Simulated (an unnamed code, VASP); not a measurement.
**TiS2 in two plane-wave programs**

Aim: how closely do two programs agree when they are given the same cell, functional and k mesh? The cell is taken from a series of runs on this material, whose earlier steps may have relaxed, scaled, displaced or heated it; both programs get it as it stands.

Main program and level: unnamed code; plane waves, with VASP 6.6.1 beside it; PBE.

### Step 1. Set-up

It takes space group P-3m1 (No. 164, trigonal). The conventional cell has a = 3.414 Å, b = 3.414 Å, c = 6.569 Å, α = 90.00°, β = 90.00°, γ = 120.00°. Nearest to Ti lie 6 S at 2.43 Å. S has 3 Ti at 2.43 Å nearest. Farther neighbours and most contacts between anions are not listed.

Structure file:

```xyz
3
Lattice="3.4141 0.0000 0.0000 -1.7071 2.9567 0.0000 0.0000 0.0000 6.5694" Properties=species:S:1:pos:R:3 pbc="T T T"
Ti    0.0000    0.0000    0.0000
S     0.0000    1.9711    1.4199
S     1.7071    0.9856    5.1496
```

### Step 2. VASP: relaxation of cell and atoms, PBE

The relaxed volume is the usual yardstick between codes: in a stiff, nearly cubic crystal its relative difference is about their pressure difference at one cell divided by the bulk modulus.

Lines of VASP's logs that name or quote its potential files are left out.

The input, INCAR:

```
SYSTEM = TiS2
PREC = Accurate
ENCUT = 500
EDIFF = 1E-07
NELM = 120
ISMEAR = 0
SIGMA = 0.1
LREAL = .FALSE.
ALGO = Normal
GGA = PE
NBANDS = 18
LASPH = .TRUE.
LORBIT = 11
LWAVE = .FALSE.
LCHARG = .FALSE.
ISIF = 3
IBRION = 2
NSW = 80
EDIFFG = -0.005
GGA_COMPAT = .FALSE.
NELMIN = 4
```

The input, POSCAR:

```
TiS2
1.0
    3.4141030000      0.0000000000      0.0000000000
   -1.7070510000      2.9567000000      0.0000000000
    0.0000000000      0.0000000000      6.5694400000
Ti S
1 2
Direct
    0.0000000000      0.0000000000      0.0000000000
    0.3333331793      0.6666665539      0.2161344042
    0.6666665278      0.3333334461      0.7838655958
```

The input, KPOINTS:

```
Automatic mesh
0
Gamma
12 12 6
0 0 0
```

Potentials, in the order of the species: Ti_sv and S (PBE family, release 64).

Launch:

```bash
> mpirun -np 1 vasp_std
```

Numbers of over 12 decimals in the logs are rounded to 6 here.

The program printed:

```text
[banner, memory and clock lines left out]
running    1 mpi-ranks, on    1 nodes
 distrk:  each k-point on    1 cores,    1 groups
 distr:  one band on    1 cores,    1 groups

 POSCAR found type information on POSCAR TiS
 POSCAR found :  2 types and       3 ions
 LDA part: xc-table for (Slater+PW92), standard interpolation
 POSCAR, INCAR and KPOINTS ok, starting setup
 FFT: planning ... GRIDC
 FFT: planning ... GRID_SOFT
 FFT: planning ... GRID
 WAVECAR not read
 entering main loop
       N       E                     dE             d eps       ncg     rms          rms(c)
DAV:   1     0.206562905136E+03    0.20656E+03   -0.11397E+04  3600   0.127E+03
DAV:   2    -0.294269777276E+01   -0.20951E+03   -0.20373E+03  3948   0.334E+02
DAV:   3    -0.231035960582E+02   -0.20161E+02   -0.19743E+02  5178   0.101E+02
DAV:   4    -0.238358937551E+02   -0.73230E+00   -0.73116E+00  4930   0.185E+01
DAV:   5    -0.238620194841E+02   -0.26126E-01   -0.26121E-01  5322   0.312E+00    0.144E+01
DAV:   6    -0.209905070171E+02    0.28715E+01   -0.29711E+01  4410   0.468E+01    0.110E+01
DAV:   7    -0.202546844711E+02    0.73582E+00   -0.16038E+01  4252   0.304E+01    0.601E+00
DAV:   8    -0.200525579430E+02    0.20213E+00   -0.33911E+00  3886   0.153E+01    0.301E+00
DAV:   9    -0.199676916624E+02    0.84866E-01   -0.50030E-01  4170   0.565E+00    0.768E-01
DAV:  10    -0.199658668882E+02    0.18248E-02   -0.31570E-02  4508   0.144E+00    0.438E-01
DAV:  11    -0.199701437047E+02   -0.42768E-02   -0.24889E-02  5132   0.118E+00    0.527E-01
DAV:  12    -0.199659792377E+02    0.41645E-02   -0.19229E-02  4932   0.103E+00    0.983E-02
DAV:  13    -0.199661387740E+02   -0.15954E-03   -0.49783E-04  3950   0.178E-01    0.835E-02
DAV:  14    -0.199660408483E+02    0.97926E-04   -0.42633E-04  4428   0.162E-01    0.211E-02
DAV:  15    -0.199660413360E+02   -0.48773E-06   -0.34558E-05  4048   0.342E-02    0.213E-02
DAV:  16    -0.199660413286E+02    0.73783E-08   -0.53198E-06  3924   0.134E-02    0.688E-03
DAV:  17    -0.199660413068E+02    0.21791E-07   -0.41203E-07  4710   0.378E-03
   1 F= -.19966041E+02 E0= -.19964897E+02  d E =-.199660E+02
[...]
2 F= -.19966066E+02 E0= -.19964909E+02  d E =-.246753E-04
[...]
3 F= -.19966066E+02 E0= -.19964908E+02  d E =-.248543E-04
 curvature:  -0.55 expect dE=-0.141E-04 dE for cont linesearch -0.216E-08
 trial: gam= 0.62816 g(F)=  0.190E-04 g(S)=  0.689E-05 ort =-0.406E-06 (trialstep = 0.102E+01)
 search vector abs. value=  0.418E-04
 bond charge predicted
       N       E                     dE             d eps       ncg     rms          rms(c)
DAV:   1    -0.199660907784E+02   -0.24669E-04   -0.21557E-03  3610   0.425E-01    0.313E-02
DAV:   2    -0.199660834885E+02    0.72899E-05   -0.16256E-04  3910   0.928E-02    0.173E-02
DAV:   3    -0.199660790188E+02    0.44697E-05   -0.80467E-06  5006   0.257E-02    0.884E-03
DAV:   4    -0.199660784668E+02    0.55197E-06   -0.49230E-06  5288   0.152E-02    0.490E-03
DAV:   5    -0.199660783472E+02    0.11965E-06   -0.27854E-06  5084   0.131E-02    0.308E-03
DAV:   6    -0.199660784489E+02   -0.10173E-06   -0.22599E-07  3440   0.449E-03    0.115E-03
DAV:   7    -0.199660785093E+02   -0.60387E-07   -0.35707E-08  2088   0.155E-03
   4 F= -.19966079E+02 E0= -.19964908E+02  d E =-.123482E-04
 trial-energy change:   -0.000012  1 .order   -0.000013   -0.000026    0.000000
 step:   1.0153(harm=  1.0161)  dis= 0.00089  next Energy=   -19.966079 (dE=-0.123E-04)
 reached required accuracy - stopping structural energy minimisation
```

From OUTCAR (step 2):

```text
ion  position               nearest neighbor table
   1  0.000  0.000  0.000-   2 2.43   3 2.43   2 2.43   3 2.43   3 2.43   2 2.43
   2  0.333  0.667  0.216-   1 2.43   1 2.43   1 2.43
   3  0.667  0.333  0.784-   1 2.43   1 2.43   1 2.43

  LATTYP: Found a hexagonal cell.
 ALAT       =     3.4141030000
 C/A-ratio  =     1.9242067389

 Subroutine GETGRP returns: Found 12 space group operations
 (whereof 12 operations were pure point group operations)

The static configuration has the point symmetry D_3d.

 Found    100 irreducible k-points:

   k-points           NKPTS =    100   k-points in BZ     NKDIM =    100   number of bands    NBANDS=     18

   dimension x,y,z NGX =    28 NGY =   28 NGZ =   48
   dimension x,y,z NGXF=    56 NGYF=   56 NGZF=   96

   ENCUT  =  500.0 eV  36.75 Ry    6.06 a.u.   6.22  6.22 11.98*2*pi/ulx,y,z

   NELECT =      24.0000    total number of electrons

 k-points in reciprocal lattice and weights: Automatic mesh
   0.00000000  0.00000000  0.00000000       0.001
   0.08333333 -0.00000000  0.00000000       0.007
   0.16666667  0.00000000  0.00000000       0.007
   0.25000000 -0.00000000  0.00000000       0.007
   0.33333333 -0.00000000  0.00000000       0.007
   0.41666667 -0.00000000  0.00000000       0.007
   0.50000000 -0.00000000  0.00000000       0.003
   0.08333333  0.08333333  0.00000000       0.007
   0.16666667  0.08333333  0.00000000       0.014
[...]
0.33333333  0.25000000  0.50000000       0.014
   0.33333333  0.33333333  0.50000000       0.002

 average (electrostatic) potential at core
       1 -77.8981       2 -87.1898       3 -87.1898

 E-fermi :   3.9340

 k-point     1 :       0.0000    0.0000    0.0000
  band No.  band energies     occupation
    ...
      8       1.1791      2.00000
      9       1.1791      2.00000
     10       3.0706      2.00000
     11       3.9630      0.68246
     12       3.9630      0.68244
     13       4.3859      0.00000
     14       4.3859      0.00000
     15       4.8580      0.00000
     16       7.5130      0.00000
     17       7.5130      0.00000
    ...

 k-point     2 :       0.0833   -0.0000    0.0000
  band No.  band energies     occupation
    ...
      8       0.9702      2.00000
      9       1.2079      2.00000
     10       3.2029      2.00000
     11       3.2654      2.00000
     12       3.5651      2.00000
     13       4.5430      0.00000
     14       4.7653      0.00000
     15       5.0207      0.00000
     16       7.2572      0.00000
     17       7.4510      0.00000
    ...

 k-point     3 :       0.1667    0.0000    0.0000
  band No.  band energies     occupation
    ...
      8       0.5509      2.00000
      9       1.2758      2.00000
     10       2.1443      2.00000
     11       3.0815      2.00000
     12       3.3058      2.00000
     13       4.4739      0.00000
     14       5.1763      0.00000
     15       5.3088      0.00000
     16       6.9408      0.00000
     17       7.3478      0.00000
    ...

  Total        0.0040097      0.0040097     -0.0133084      0.0000000      0.0000000      0.0000000
  in kB        0.0970185      0.0970185     -0.3220078      0.0000000      0.0000000      0.0000000
  external PRESSURE =      -0.0426569 kB  Pullay stress =       0.0000000 kB

  energy-cutoff  :      500.00
  volume of cell :       66.22
      direct lattice vectors                 reciprocal lattice vectors
     3.411237363 -0.000000000 -0.000000000     0.293148759  0.169249461  0.000000000
    -1.705618182  2.954218286  0.000000000     0.000000000  0.338499022  0.000000000
    -0.000000000 -0.000000000  6.570776695     0.000000000 -0.000000000  0.152189010

 POSITION                                       TOTAL-FORCE (eV/Angst)
 -----------------------------------------------------------------------------------
     -1.70562      2.95422      0.00000        -0.000000      0.000000      0.000000
     -0.00000      1.96948      1.42141         0.000000     -0.000000      0.002907
      1.70562      0.98474      5.14937        -0.000000      0.000000     -0.002907
 -----------------------------------------------------------------------------------
    total drift:                                0.000495     -0.000000      0.000000

  FREE ENERGIE OF THE ION-ELECTRON SYSTEM (eV)
  ---------------------------------------------------
  free  energy   TOTEN  =       -19.9660785093 eV

  energy  without entropy=      -19.9637377737  energy(sigma->0) =      -19.96490814

 reached required accuracy - stopping structural energy minimisation

 total charge
# of ion       s       p       d       tot
------------------------------------------
    1        2.189   6.192   1.788  10.168
    2        1.355   2.376   0.000   3.731
    3        1.355   2.376   0.000   3.731
--------------------------------------------------
tot          4.899  10.943   1.788  17.629

[... 3 further parts left out ...]
```

CONTCAR:

```
TiS2
   1.00000000000000
     3.4112373629972161   -0.0000000004846063   -0.0000000000000000
    -1.7056181823379659    2.9542182856214283    0.0000000000000000
    -0.0000000000000000   -0.0000000000000000    6.5707766948451409
  Ti              S
     1     2
Direct
     0.0000000000000000    1.0000000000000000    0.0000000000000000
     0.3333331792999985    0.6666665539000007    0.2163224473150645
     0.6666665277999968    0.3333334460999993    0.7836775526849356
```

This run has no spin polarisation, so a moment on Ti, if there is one, isn't seen. The run keeps the 12 symmetry operations of its start, so it cannot find a distortion of lower symmetry.

### Step 3. The unnamed code: relaxation of cell and atoms, PBE

The unnamed code runs on its default PAW (the set named soft_2) files.

The same cell, functional, mesh and smearing now go to the unnamed code, which takes its cutoff from its data sets.

The input, input.yaml:

```yaml
crystal:
  lattice:
    - [3.4141029929, 0.0, 0.0]
    - [-1.7070514964, 2.956699923, 0.0]
    - [0.0, 0.0, 6.5694401621]
  atoms:
    - { symbol: Ti, position: [0.0, 0.0, 0.0] }
    - { symbol: S, position: [0.3333333333, 0.6666666667, 0.2161343485] }
    - { symbol: S, position: [0.6666666667, 0.3333333333, 0.7838656515] }
kpoints:
  mp_grid: { grid: [12, 12, 6] }
hamiltonian:
  xc: pbe
scf:
  occupations: { method: gaussian, width: 0.1 }
output:
  forces: true
  stress: true
  eigenvalues: true
  write_density: true
  write_potential: true
  elf: true
  volumetric_format: npy
relax:
  adjacent_minimum: "off"
  f_tol: 0.005
  max_steps: 80
  cell: { stress_tol: 0.05 }
```

Launch:

```bash
> dft run input.yaml --threads 4 --pin off --max-ram 8192MiB --backend cpu --events-out ev --progress --plain --runs-dir out
```

The program printed:

```text
Engine: dft, aarch64-unknown-linux-gnu
Pseudopotentials: kind: paw
Pseudopotential: Ti, paw, valence charge 12, recommended cutoff 420 eV (normal), Ti.paw
Pseudopotential: S, paw, valence charge 6, recommended cutoff 420 eV (normal), S.paw
Functional definition: PBE
  parameter kappa = 0.804
  parameter beta = 0.066725
  exchange = pbe_x(kappa = kappa, mu = beta*pi^2/3)
  correlation = pbe_c(beta = beta)
Crystal: 3 atoms, lattice volume = 66.315 Å³
Basis set: ecut = 420 eV, 1317 PW (Γ), exchange–correlation on 48×48×90 points (8 copies of the dense FFT grid, shifted against one another)
Bands: 16, of which v1, the nominal top of the filled ones, is band 12 counted from 1 (11 counted from 0)
Symmetry: 12 space group operations
Space group: P-3m1 (ITA 164), of the structure as read, at distance tolerance 4.0e-5 Å
k-points: 100 of 864
Non-local potential: Ti, projectors of the file, l = 0: 3, l = 1: 2, l = 2: 3, l = 3: 1
Non-local potential: S, projectors of the file, l = 0: 2, l = 1: 2, l = 2: 2
PAW form: soft (Blöchl's): semilocal exchange-correlation on the pseudo side does not see the compensation charge
PAW one-centre angular grid: Ti, 590 points (default); XC on 64 Gauss nodes
PAW one-centre angular grid: S, 110 points (default); XC on 64 Gauss nodes
Initial density: superposition of atomic densities (neutral atoms: chi_scale 0, normalization atom), corrected by the library's trained network
Initial wavefunctions: pseudopotential atomic-orbital guess
Functional: x = pbe(κ = 0.804, μ = 0.219515), c = pbe(β = 0.066725)
SCF iter   1: F=—  HF=-4307.703536 eV  |F-HF|=—  |Δ(HF+E_count)|=         —  Δρ=3.50e-3  dr2=1.65e-2  ethr=1.77e-3  ⟨swp⟩=5.0  Hψ=8880  notcnv=0
preconditioner: auto → LDOS  [metal: Δε(μ)=0.033 eV  Ē_g=6.937 eV  σ=0.100 eV  W_gap=0.18  n_scr=10 (ndim 8)  ℏωp=18.2 eV  f_vac=0.124  D(μ)=0.38/eV (n_scr^D=2)  β→1.0]
SCF iter   2: F=—  HF=-4307.718429 eV  |F-HF|=—  |Δ(HF+E_count)|=   1.49e-2  Δρ=1.01e-2  dr2=1.47e-1  ethr=6.86e-5  ⟨swp⟩=2.9  Hψ=3962  notcnv=0
SCF iter   3: F=—  HF=-4307.702001 eV  |F-HF|=—  |Δ(HF+E_count)|=   1.64e-2  Δρ=5.43e-4  dr2=4.43e-4  ethr=6.86e-5  ⟨swp⟩=2.1  Hψ=2648  notcnv=0
SCF iter   4: F=—  HF=-4307.701980 eV  |F-HF|=—  |Δ(HF+E_count)|=   2.18e-5  Δρ=1.43e-4  dr2=1.29e-5  ethr=1.85e-6  ⟨swp⟩=2.3  Hψ=2517  notcnv=0
SCF iter   5: F=—  HF=-4307.701925 eV  |F-HF|=—  |Δ(HF+E_count)|=   5.45e-5  Δρ=3.17e-5  dr2=1.14e-6  ethr=5.37e-8  ⟨swp⟩=2.2  Hψ=2561  notcnv=0
SCF iter   6: F=-4307.701925 eV  HF=-4307.701925 eV  |F-HF|=2.93e-8  |Δ(HF+E_count)|=   2.07e-7  Δρ=7.78e-6  dr2=7.20e-8  ethr=4.17e-10  ⟨swp⟩=7.1  Hψ=10784  notcnv=0
SCF 1 converged in 6 iterations: F = -4307.701925 eV  dr2 = 7.20e-8
  greatest PAW one-centre occupation: 0.999 electrons in one spin orbital (limit 2), on the Ti atom at site 0 (counted from 0), in its partial waves of l = 0
relax step   1: F+E_penalty+E_count = -4307.70192494 eV  Δ(F+E_penalty+E_count) = +0.000e0 eV  max|allowed force component| = 7.359e-4 eV/Å  Δτ_max = 0.0000 Å  P = +0.000 GPa  Ω = 66.315 Å³  (6 SCF iters, dr2 threshold 1.00e-7 eV, accepted)
Initial density: handed on by an earlier stage of this run
Initial wavefunctions: pseudopotential atomic-orbital guess (no wavefunctions were taken with the density)
iter 1 solved again at ethr=7.91e-8 eV; its pass at ethr=3.10e-3 eV (dr2=1.90e-5 eV) is discarded
SCF iter   1: F=—  HF=-4307.701976 eV  |F-HF|=—  |Δ(HF+E_count)|=         —  Δρ=8.16e-6  dr2=8.48e-8  ethr=7.91e-8  ⟨swp⟩=3.0  Hψ=13247  notcnv=0
preconditioner: auto → LDOS  [metal: Δε(μ)=0.009 eV  Ē_g=6.895 eV  σ=0.100 eV  W_gap=0.05  n_scr=10 (ndim 8)  ℏωp=18.2 eV  f_vac=0.125  D(μ)=0.45/eV (n_scr^D=2)  β→1.0]
SCF iter   2: F=—  HF=-4307.701925 eV  |F-HF|=—  |Δ(HF+E_count)|=   5.12e-5  Δρ=1.26e-5  dr2=3.79e-7  ethr=3.53e-10  ⟨swp⟩=2.7  Hψ=3051  notcnv=0
SCF iter   3: F=—  HF=-4307.701925 eV  |F-HF|=—  |Δ(HF+E_count)|=   5.35e-8  Δρ=5.00e-6  dr2=2.91e-8  ethr=3.53e-10  ⟨swp⟩=2.0  Hψ=2205  notcnv=0
SCF iter   4: F=—  HF=-4307.701925 eV  |F-HF|=—  |Δ(HF+E_count)|=   2.98e-9  Δρ=1.32e-6  dr2=1.62e-9  ethr=1.21e-10  ⟨swp⟩=2.4  Hψ=2074  notcnv=0
SCF iter   5: F=—  HF=-4307.701925 eV  |F-HF|=—  |Δ(HF+E_count)|=  3.64e-10  Δρ=2.68e-7  dr2=5.03e-11  ethr=6.74e-12  ⟨swp⟩=2.0  Hψ=2241  notcnv=0
SCF iter   6: F=-4307.701925 eV  HF=-4307.701925 eV  |F-HF|=0.00e0  |Δ(HF+E_count)|=  9.09e-13  Δρ=3.31e-8  dr2=4.79e-13  ethr=1.00e-12  ⟨swp⟩=6.1  Hψ=7111  notcnv=0
SCF 2 converged in 6 iterations: F = -4307.701925 eV  dr2 = 4.79e-13
relax step   2: F+E_penalty+E_count = -4307.70192498 eV  Δ(F+E_penalty+E_count) = -4.337e-8 eV  max|allowed force component| = 6.928e-4 eV/Å  Δτ_max = 0.0000 Å  P = +0.001 GPa  Ω = 66.315 Å³  stress off target by 1.54e-3 GPa  SCF on the basis re-selected at this cell (its energy is not comparable with the rows above)  (6 SCF iters)
basis re-selected at this cell: Δ(F+E_penalty+E_count) = -4.337e-8 eV, ΔP = +0.001 GPa vs the last step (what re-selecting the basis moved, of the pressure what is left beyond the Pulay correction that the steps carried, after the strain that the cell walked since its last selection, with what the two solves' SCF thresholds leave and, on support functions, any second-order correction that the steps lacked; it is no m [...]
SCF converged after 6 iterations
Free energy (F): -4307.701925 eV
Harris-Foulkes:  -4307.701925 eV  (|F-HF|=0.00e0)
Internal energy: -4307.699678 eV  (E = F + TS)
E sigma→0 (E₀):  -4307.700802 eV
Entropy (-TS):   -0.002247 eV (-0.749 meV/atom)
Fermi energy:    5.973263 eV
--- Per-component energies (eV) ---
  E_band       = -258.613638
  E_kinetic    = 484.639516
  E_local      = -2039.462459  (includes V_loc(G=0)·N_el)
  E_nonlocal   = 62.604028
  E_hartree    = 854.683122
  E_xc         = -292.164288
  E_vxc        = -297.376928  (∫ρ·V_xc dr)
  E_paw        = -2246.715952  (= ΣΔE_a)
  E_vpaw       = -178.384145  (= ΣTr[D̂ρ^β])
  E_aug_tail   = 0.000129  (compensation charges beyond the density's cutoff)
  E_ewald      = -1131.283776
  E_smearing   = -0.002247  (= −TS)
  E_closure    = -0.000000  (closes the sum)
  Σ components = -4307.701925   (vs F -4307.701925, Δ=0.00e0)
--- Forces (eV/Å), atoms counted from 1 ---
  atom   1  Ti    -0.00000000     0.00000000     0.00000000
  atom   2  S      0.00000000    -0.00000000    -0.00069277
  atom   3  S     -0.00000000     0.00000000     0.00069277
  max |Σ_I F_I| component: 1.85e-17 eV/Å
--- Stress (GPa, compression-positive) ---
        0.000182      -0.000000      -0.000000
       -0.000000       0.000182       0.000000
       -0.000000       0.000000       0.001544
  P = ⅓ Tr σ = 0.0006 GPa (0.006 kbar)
--- Band table (eV; the first three rows and the last of 100) ---
  k-point 0: bands = [... 8 lower, 3.2027, 5.1125, 5.9915, 5.9915, 6.4196, 6.4196, 6.9043, 9.5535]
  k-point 1: bands = [... 8 lower, 3.2041, 4.8415, 5.9853, 5.9853, 6.4191, 6.4191, 7.0258, 9.5661]
  k-point 2: bands = [... 8 lower, 3.2068, 4.3402, 5.9729, 5.9729, 6.4179, 6.4179, 7.1971, 9.5915]
  k-point 99: bands = [... 8 lower, 1.9978, 3.2617, 3.6288, 3.6288, 7.0942, 7.5163, 7.5163, 9.3114]
--- Relaxed structure (1 steps of the walk, 1 accepted, 1 SCFs on fresh bases) ---
  F+E_penalty+E_count = -4307.70192498 eV   max|allowed force component| = 6.928e-4 eV/Å   (the final SCF, on the basis selected at the relaxed cell)
  cell:  # Å, volume = 66.3151 Å³
    - [3.414103, -2.8867526664423792e-11, 0.0]
    - [-1.707051, 2.956700, 0.0]
    - [0.0, 0.0, 6.5694401621]
  atoms:
    - { symbol: Ti, position: [0.0, 0.0, 0.0] }
    - { symbol: S, position: [0.333333, 0.666667, 0.2161343485] }
    - { symbol: S, position: [0.666667, 0.333333, 0.783866] }
```

It took 2.9 s on 4 threads of Arm Neoverse V2, shared host; peak memory 0.43 GiB.

### Step 4. Comparison

Known differences besides the potentials themselves: the cutoff is 420 eV in the unnamed code and 500 eV in VASP; the unnamed code adds a Pulay correction to the stress that steers its cell, VASP none. Total energies have different zeros and are not compared.

The two programs side by side:

```
                                         quantity  unnamed  VASP  difference
                                      volume (Å³)   66.32  66.22     +0.15 %
edge a after relaxation, in the typed setting (Å)   3.414  3.411     +0.09 %
edge c after relaxation, in the typed setting (Å)   6.569  6.571     -0.02 %
```

### Step 5. Results

```yaml
difference_in_volume_relaxation_of_cell_and_atoms_pbe: 0.15 %
```

The difference in volume is 0.15 % (relaxation of cell and atoms, PBE), within the 1.2 % picked in this series as the mark of a large difference, as far as the stopping tolerances let one tell. Such differences can come from data sets, numerical settings and the points named under the comparisons, not from the functional's error against experiment.

[Lines on the potential files, build, host, timing and source positions are cut from VASP's logs without a mark.]

[Logs are printed without paths, hosts, clocks, repeated set-up lines and the standing remarks that a program may print on its own settings, such as how far it seeks lower states.]

[Hosts, paths, dates, database ids (printed as entryN), source tags and the programs' standing remarks are cut or masked in the printed files.]

[VASP runs that did not converge can be left out without a line of their own.]
